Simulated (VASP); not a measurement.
# Ta2O5 (P1) in VASP: single point with PBEsol

Aim: the single point of Ta2O5 with PBEsol.

All numbers are computed with VASP 6.6.1; they aren't measurements. Logs are shortened: lines on timing, memory, paths and dates and some standing lists are left out, and cuts for length are marked.

### 1 The cell of the first run

The typed cell holds 7 atoms: a = 3.670 Å, b = 3.859 Å, c = 6.433 Å, α = 90.00°, β = 90.00°, γ = 90.00°.

### 2 Single point, PBEsol (atom 2 moved 0.45 Å)

File INCAR:

```
  PREC = Accurate
  ENCUT = 520
  EDIFF = 1E-6
  ISMEAR = 0
  SIGMA = 0.03
  LREAL = False
  LASPH = True
  NELM = 60
  ALGO = Normal
  ISIF = 2
  LWAVE = False
  LCHARG = False
  GGA = PS
  NBANDS = 35
```

File KPOINTS:

```
Automatic mesh
0
Gamma
  8 8 4
```

File POSCAR:

```
Ta2O5
1.0
    3.6699850995      0.0000000000      0.0000000000
    0.0000000000      3.8590866788      0.0000000000
    0.0000000000      0.0000000000      6.4334824007
Ta O
2 5
Direct
    0.4964885882      0.0094809146      0.5079682026
    0.0210684708     -0.0568854878     -0.0478092154
    0.4964885882      0.5094809146      0.5079682026
   -0.0035114118      0.0094809146      0.6872182397
   -0.0035114118      0.5094809146      0.0079682026
    0.4964885882      0.0094809146      0.0079682026
   -0.0035114118      0.0094809146      0.3287181655
```

Potentials or basis: VASP PAW PBE potentials, release 64 (Ta_pv, O).

The run is started by

```
$ cat potpaw_PBE.64/Ta_pv/POTCAR potpaw_PBE.64/O/POTCAR > POTCAR
$ mpirun -np 1 vasp_std > vasp.out
```

OUTCAR:

```text
PREC = Accurate
   ENCUT = 520
   EDIFF = 1E-6
   ISMEAR = 0
   LREAL = False
   LASPH = True
   NELM = 60
   ISIF = 2
   GGA = PS

 ion  position               nearest neighbor table
   1  0.496  0.009  0.508-   3 1.93   3 1.93   7 2.17   7 2.17   4 2.17   4 2.17   2 3.36   2 3.46

   2  0.021  0.943  0.952-   5 1.71   4 1.73   6 1.80   6 1.98   5 2.22   7 2.44   1 3.36   1 3.46

   3  0.496  0.509  0.508-   1 1.93   1 1.93
   4  0.996  0.009  0.687-   2 1.73   1 2.17   1 2.17
   5  0.996  0.509  0.008-   2 1.71   2 2.22
   6  0.496  0.009  0.008-   2 1.80   2 1.98
   7  0.996  0.009  0.329-   1 2.17   1 2.17   2 2.44

  LATTYP: Found a simple orthorhombic cell.
 ALAT       =     3.6699850995
 B/A-ratio  =     1.0515265251
 C/A-ratio  =     1.7529995971

  Lattice vectors:

 A1 = (   3.6699850995,   0.0000000000,   0.0000000000)
 A2 = (   0.0000000000,   3.8590866788,   0.0000000000)
 A3 = (   0.0000000000,   0.0000000000,   6.4334824007)

Analysis of symmetry for initial positions (statically):
=====================================================================
 Subroutine PRICEL returns:
 Original cell was already a primitive cell.

 Routine SETGRP: Setting up the symmetry group for a
 simple orthorhombic supercell.

 Subroutine GETGRP returns: Found  1 space group operations
 (whereof  1 operations were pure point group operations)
 out of a pool of  8 trial point group operations.

The static configuration has the point symmetry C_1 .

Analysis of symmetry for dynamics (positions and initial velocities):
=====================================================================
 Subroutine PRICEL returns:
 Original cell was already a primitive cell.

 Routine SETGRP: Setting up the symmetry group for a
 simple orthorhombic supercell.

 Subroutine GETGRP returns: Found  1 space group operations
 (whereof  1 operations were pure point group operations)
 out of a pool of  8 trial point group operations.

The dynamic configuration has the point symmetry C_1 .

 Subroutine INISYM returns: Found  1 space group operations
 (whereof  1 operations are pure point group operations),
 and found     1 'primitive' translations

----------------------------------------------------------------------------------------

                                     Primitive cell

  volume of cell :      91.1161

  direct lattice vectors                    reciprocal lattice vectors
     3.669985099  0.000000000  0.000000000     0.272480670  0.000000000  0.000000000
     0.000000000  3.859086679  0.000000000     0.000000000  0.259128670  0.000000000
     0.000000000  0.000000000  6.433482401     0.000000000  0.000000000  0.155436813

  length of vectors
     3.669985099  3.859086679  6.433482401     0.272480670  0.259128670  0.155436813

  position of ions in fractional coordinates (direct lattice)
     0.496488588  0.009480915  0.507968203
     0.021068471  0.943114512  0.952190785
     0.496488588  0.509480915  0.507968203
     0.996488588  0.009480915  0.687218240
     0.996488588  0.509480915  0.007968203
     0.496488588  0.009480915  0.007968203
     0.996488588  0.009480915  0.328718165

  ion indices of the primitive-cell ions
   primitive index   ion index
                 1           1
                 2           2
                 3           3
                 4           4
                 5           5
                 6           6
                 7           7

----------------------------------------------------------------------------------------

 KPOINTS: Automatic mesh

Automatic generation of k-mesh.
 Grid dimensions read from file:
 generate k-points for:    8    8    4

 Generating k-lattice:

  Cartesian coordinates                     Fractional coordinates (reciprocal lattice)
     0.034060084  0.000000000  0.000000000     0.125000000  0.000000000  0.000000000
     0.000000000  0.032391084  0.000000000     0.000000000  0.125000000  0.000000000
     0.000000000  0.000000000  0.038859203     0.000000000  0.000000000  0.250000000

  Length of vectors
     0.034060084  0.032391084  0.038859203

  Shift w.r.t. Gamma in fractional coordinates (k-lattice)
     0.000000000  0.000000000  0.000000000

 Subroutine IBZKPT returns following result:
 ===========================================

 Found    132 irreducible k-points:

 Following reciprocal coordinates:
            Coordinates               Weight
  0.000000  0.000000  0.000000      1.000000
  0.125000  0.000000  0.000000      2.000000
  0.250000  0.000000  0.000000      2.000000
  0.375000  0.000000  0.000000      2.000000
  0.500000  0.000000  0.000000      1.000000
  0.000000  0.125000  0.000000      2.000000
[... 16 lines left out ...]
  0.125000  0.375000  0.000000      2.000000
  0.125000 -0.375000  0.000000      2.000000
 [... further k-points ...]
   k-points           NKPTS =    132   k-points in BZ     NKDIM =    132   number of bands    NBANDS=     35
   number of dos      NEDOS =    301   number of ions     NIONS =      7
   total plane-waves  NPLWV =  40320
   dimension x,y,z NGX =    28 NGY =   30 NGZ =   48
   dimension x,y,z NGXF=    56 NGYF=   60 NGZF=   96
   ions per type =               2   5
   NGX,Y,Z   is equivalent  to a cutoff of  12.68, 12.92, 12.40 a.u.
   NGXF,Y,Z  is equivalent  to a cutoff of  25.37, 25.85, 24.81 a.u.
 SYSTEM =  unknown system
   PREC   = accura    normal or accurate (medium, high low for compatibility)
   ISTART =      0    job   : 0-new  1-cont  2-samecut
   ICHARG =      2    charge: 1-file 2-atom 10-const
   ISPIN  =      1    spin polarized calculation?
   LNONCOLLINEAR =      F non collinear calculations
   LSORBIT =      F    spin-orbit coupling
   LASPH  =      T    aspherical Exc in radial PAW
   ENCUT  =  520.0 eV  38.22 Ry    6.18 a.u.   6.82  7.18 11.96*2*pi/ulx,y,z
   NELM   =     60;   NELMIN=  2; NELMDL= -5     # of ELM steps
   EDIFF  = 0.1E-05   stopping-criterion for ELM
   LREAL  =      F    real-space projection
   EDIFFG = 0.1E-04   stopping-criterion for IOM
   NSW    =      0    number of steps for IOM
   IBRION =     -1    ionic relax: 0-MD 1-quasi-New 2-CG
   NFREE  =      0    steps in history (QN), initial steepest desc. (CG)
   ISIF   =      2    stress and relaxation
   ISYM   =      2    0-nonsym 1-usesym 2-fastsym
   POTIM  = 0.5000    time-step for ionic-motion
   TEBEG  =    0.0;   TEEND  =   0.0 temperature during run
   PSTRESS=    0.0 pullay stress
   NELECT =      52.0000    total number of electrons
   NUPDOWN=      -1.0000    fix difference up-down
   EMIN   =  10.00;   EMAX   =-10.00  energy-range for DOS
   EFERMI =   0.00;   METHOD = LEGACY
   ISMEAR =     0;   SIGMA  =   0.03  broadening in eV -4-tet -1-fermi 0-gaus
   EFERMI_NEDOS =   21; number of points for ismear=-14 and -15
   IALGO  =     38    algorithm
   IMIX   =      4    mixing-type and parameters
     AMIX     =   0.40;   BMIX     =  1.00
     AMIX_MAG =   1.60;   BMIX_MAG =  1.00
  volume/ion in A,a.u.               =      13.02        87.84
  Fermi-wavevector in a.u.,A,eV,Ry     =   1.357931  2.566117 25.088816  1.843976
  Thomas-Fermi vector in A             =   2.484807
   LORBIT       =      0    0 simple, 1 ext, 2 COOP (PROOUT), +10 PAW based schemes
   GGA     = PS    functional components
   LHFCALC =     F    Hartree Fock is set to
   AEXX    =    0.0000 exact exchange contribution
   IVDW    =     0    specifies the selected vdW correction
   LEPSILON=     F    determine dielectric tensor
   LRPA    =     F    only Hartree local field effects (RPA)
 non-spin polarized calculation
 Gauss-broadening in eV      SIGMA  =   0.03
  energy-cutoff  :      520.00
  volume of cell :       91.12
 maximum number of plane-waves:      2482
   NGX = 13   NGY = 15   NGZ = 23

 number of electron      51.9999984 magnetization

 Free energy of the ion-electron system (eV)
  ---------------------------------------------------
  ext. energy  EPLUGINS =         0.00000000
  ---------------------------------------------------
  free energy    TOTEN  =       -67.33407187 eV

  energy without entropy =      -67.33407187  energy(sigma->0) =      -67.33407187

 E-fermi :   2.3431     XC(G=0): -10.6524

 val. band max:        2.1426046811   @ k =   0.5000   0.5000   0.0000
 cond. band min:       2.4929815218   @ k =   0.5000   0.0000   0.0000
 fundamental gap:      0.3503768407
 Fermi energy:         2.3430889433

 k-point     1 :       0.0000    0.0000    0.0000
  band No.  band energies     occupation
      1     -34.3333      2.00000
      2     -34.0741      2.00000
      3     -33.9412      2.00000
      4     -32.2271      2.00000
      5     -31.7476      2.00000
      6     -31.6227      2.00000
[... 27 lines left out ...]
     34       8.3669      0.00000
     35       9.0099      0.00000

 k-point     2 :       0.1250    0.0000    0.0000
  band No.  band energies     occupation
      1     -34.3300      2.00000
      2     -34.0734      2.00000
      3     -33.9593      2.00000
      4     -32.2258      2.00000
      5     -31.7703      2.00000
      6     -31.6333      2.00000
[... 27 lines left out ...]
     34       8.3443      0.00000
     35       8.5571      0.00000

 k-point     3 :       0.2500    0.0000    0.0000
  band No.  band energies     occupation
      1     -34.3219      2.00000
      2     -34.0715      2.00000
      3     -34.0025      2.00000
      4     -32.2229      2.00000
      5     -31.8367      2.00000
      6     -31.6454      2.00000
[... 27 lines left out ...]
     34       8.1395      0.00000
     35       8.8058      0.00000
[... 723 lines left out ...]
 k-point    23 :       0.1250    0.3750    0.0000
  band No.  band energies     occupation
      1     -34.3257      2.00000
      2     -34.1765      2.00000
      3     -33.9551      2.00000
      4     -32.2323      2.00000
      5     -31.8121      2.00000
      6     -31.6774      2.00000
[... 27 lines left out ...]
     34       8.6553      0.00000
     35      10.0772      0.00000

 k-point    24 :       0.1250   -0.3750    0.0000
  band No.  band energies     occupation
      1     -34.3257      2.00000
      2     -34.1765      2.00000
      3     -33.9551      2.00000
      4     -32.2323      2.00000
      5     -31.8113      2.00000
      6     -31.6781      2.00000
[... 27 lines left out ...]
     34       8.5942      0.00000
     35      10.0465      0.00000

 [... further k-points ...]

------------------------ aborting loop because EDIFF is reached ----------------------------------------

  FORCE on cell =-STRESS in cart. coord.  units (eV):
  Direction    XX          YY          ZZ          XY          YZ          ZX
  --------------------------------------------------------------------------------------
  -------------------------------------------------------------------------------------
  Total       -4.8915923      7.6991589     14.1835101      0.9127499     -3.2188488      1.4075052
  in kB      -86.0133534    135.3813726    249.4016684     16.0497187    -56.5999708     24.7494550
  external PRESSURE =      99.5898959 kB  Pullay stress =       0.0000000 kB

 VOLUME and BASIS-vectors are now :
 -----------------------------------------------------------------------------
  energy-cutoff  :      520.00
  volume of cell :       91.12
      direct lattice vectors                 reciprocal lattice vectors
     3.669985099  0.000000000  0.000000000     0.272480670  0.000000000  0.000000000
     0.000000000  3.859086679  0.000000000     0.000000000  0.259128670  0.000000000
     0.000000000  0.000000000  6.433482401     0.000000000  0.000000000  0.155436813

 POSITION                                       TOTAL-FORCE (eV/Angst)
 -----------------------------------------------------------------------------------
      1.82211      0.03659      3.26800         0.010752      0.112037     -3.842768
      0.07732      3.63956      6.12590        -2.175216      3.626976      9.474292
      1.82211      1.96613      3.26800         0.003851      0.022025      0.743286
      3.65710      0.03659      4.42121        -0.279595      0.742734     -7.227395
      3.65710      1.96613      0.05126        -0.198978     -5.138768     -0.034888
      1.82211      0.03659      0.05126         2.601157      0.713288     -0.012160
      3.65710      0.03659      2.11480         0.038029     -0.078292      0.899631
 -----------------------------------------------------------------------------------
    total drift:                                0.000618      0.001036     -0.001692

  FREE ENERGIE OF THE ION-ELECTRON SYSTEM (eV)
  ---------------------------------------------------
  free  energy   TOTEN  =       -67.3340718676 eV

  energy  without entropy=      -67.3340718676  energy(sigma->0) =      -67.33407187
```

Wall time 3.9 min (1 thread of AMD EPYC 9R45 (Zen 5), shared host); peak memory 0.39 GiB.

What came out:

| Item | Value |
| --- | --- |
| Free energy | -67.3341 eV |
| Pressure | 10.0 GPa |
| Largest force | 10.375 eV/Å |
| Band gap on the k mesh | 0.35 eV (least direct gap 0.55 eV) |

Forces on the atoms (eV/Å):
```
Ta   0.011  0.112 -3.843
Ta  -2.175  3.627  9.474
O    0.004  0.022  0.743
O   -0.280  0.743 -7.227
O   -0.199 -5.139 -0.035
O    2.601  0.713 -0.012
O    0.038 -0.078  0.900
```

Stress tensor (GPa, compression positive):
```
-8.60  1.60  2.47
 1.60 13.54 -5.66
 2.47 -5.66 24.94
```

Caveat: the cell differs from its parent crystal (atom 2 moved 0.45 Å); the cell stands under pressure; the PAW data sets were made with another functional, which shifts forces and pressure a little; spin-orbit coupling is left out, which moves the levels of the heavy elements. A k mesh can miss the band edges.
